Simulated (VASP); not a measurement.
Write an ASE script for VASP 6.6.1 that does the following.

| Item | Value |
| --- | --- |
| Task | single point |
| Functional | PBE |
| Potentials or basis | VASP PAW PBE potentials, release 64 (Y_sv, Se, H) |
| Cutoff | 500 eV |
| k mesh | 8 × 8 × 7 |
| Occupations | gaussian, width 0.02 eV |
| Spin | no spin polarisation |
| Further INCAR settings | ALGO = Normal; EDIFF = 1.00e-07 |

The structure of YHSe lies in YHSe.cif:

```cif
data_YHSe
_cell_length_a 3.84093134
_cell_length_b 3.84093134
_cell_length_c 3.91554956
_cell_angle_alpha 90.00000000
_cell_angle_beta 90.00000000
_cell_angle_gamma 120.00000000
_space_group_name_H-M_alt 'P-6m2'
_space_group_name_Hall 'P -6 2'
_space_group_IT_number 187
loop_
_space_group_symop_operation_xyz
'x,y,z'
'-x+y,-x,-z'
'-y,x-y,z'
'x,y,-z'
'-x+y,-x,z'
'-y,x-y,-z'
'-y,-x,-z'
'x,x-y,z'
'-x+y,y,-z'
'-y,-x,z'
'x,x-y,-z'
'-x+y,y,z'
loop_
_atom_site_label
_atom_site_type_symbol
_atom_site_symmetry_multiplicity
_atom_site_Wyckoff_symbol
_atom_site_fract_x
_atom_site_fract_y
_atom_site_fract_z
_atom_site_occupancy
Y1 Y 1 a 0.0000000000 0.0000000000 0.0000000000 1
Se1 Se 1 f 0.6666666667 0.3333333333 0.5000000000 1
H1 H 1 c 0.3333333333 0.6666666667 0.0000000000 1
```

The cell comes from a database or a generator and needn't be the stable form of this composition.

One way to write it, as run:

run.py

```python
from ase.calculators.vasp import Vasp
from ase.dft.bandgap import bandgap
from ase.io import read

atoms = read('YHSe.cif', primitive_cell=True, subtrans_included=False)
calc = Vasp(
    directory='calc',
    xc='pbe',
    pp='PBE',
    setups='minimal',
    prec='Accurate',
    encut=500,
    ediff=1e-07,
    ismear=0,
    sigma=0.02,
    lreal=False,
    lasph=True,
    nelm=60,
    algo='Normal',
    isif=2,
    lwave=False,
    lcharg=False,
    kpts=[8, 8, 7],
    gamma=True,
)
atoms.calc = calc

print('energy (eV):', atoms.get_potential_energy())
print('free energy (eV):', atoms.get_potential_energy(force_consistent=True))
print('forces (eV/A):')
print(atoms.get_forces())
print('stress (eV/A^3, Voigt):', atoms.get_stress())
print('Fermi level (eV):', calc.get_fermi_level())
gap, top, bottom = bandgap(calc)
print('band gap (eV):', gap, 'from (spin, k, band)', top, 'to', bottom)
```

Potentials or basis: VASP PAW PBE potentials, release 64 (Y_sv, Se, H).

Launch:

```console
$ python run.py
```

It gave:

```yaml
Pressure: 0.1 GPa
Band_gap_on_the_k_mesh: 1.59 eV, indirect (least direct gap 1.99 eV)
```

Caveat: an odd mesh through Γ misses points on the zone boundary, where band edges often lie.

Run time: 19 s on 1 thread of Intel(R) Xeon(R) Platinum 8559C (Emerald Rapids), with other jobs on the host, peak memory 0.2 GiB.
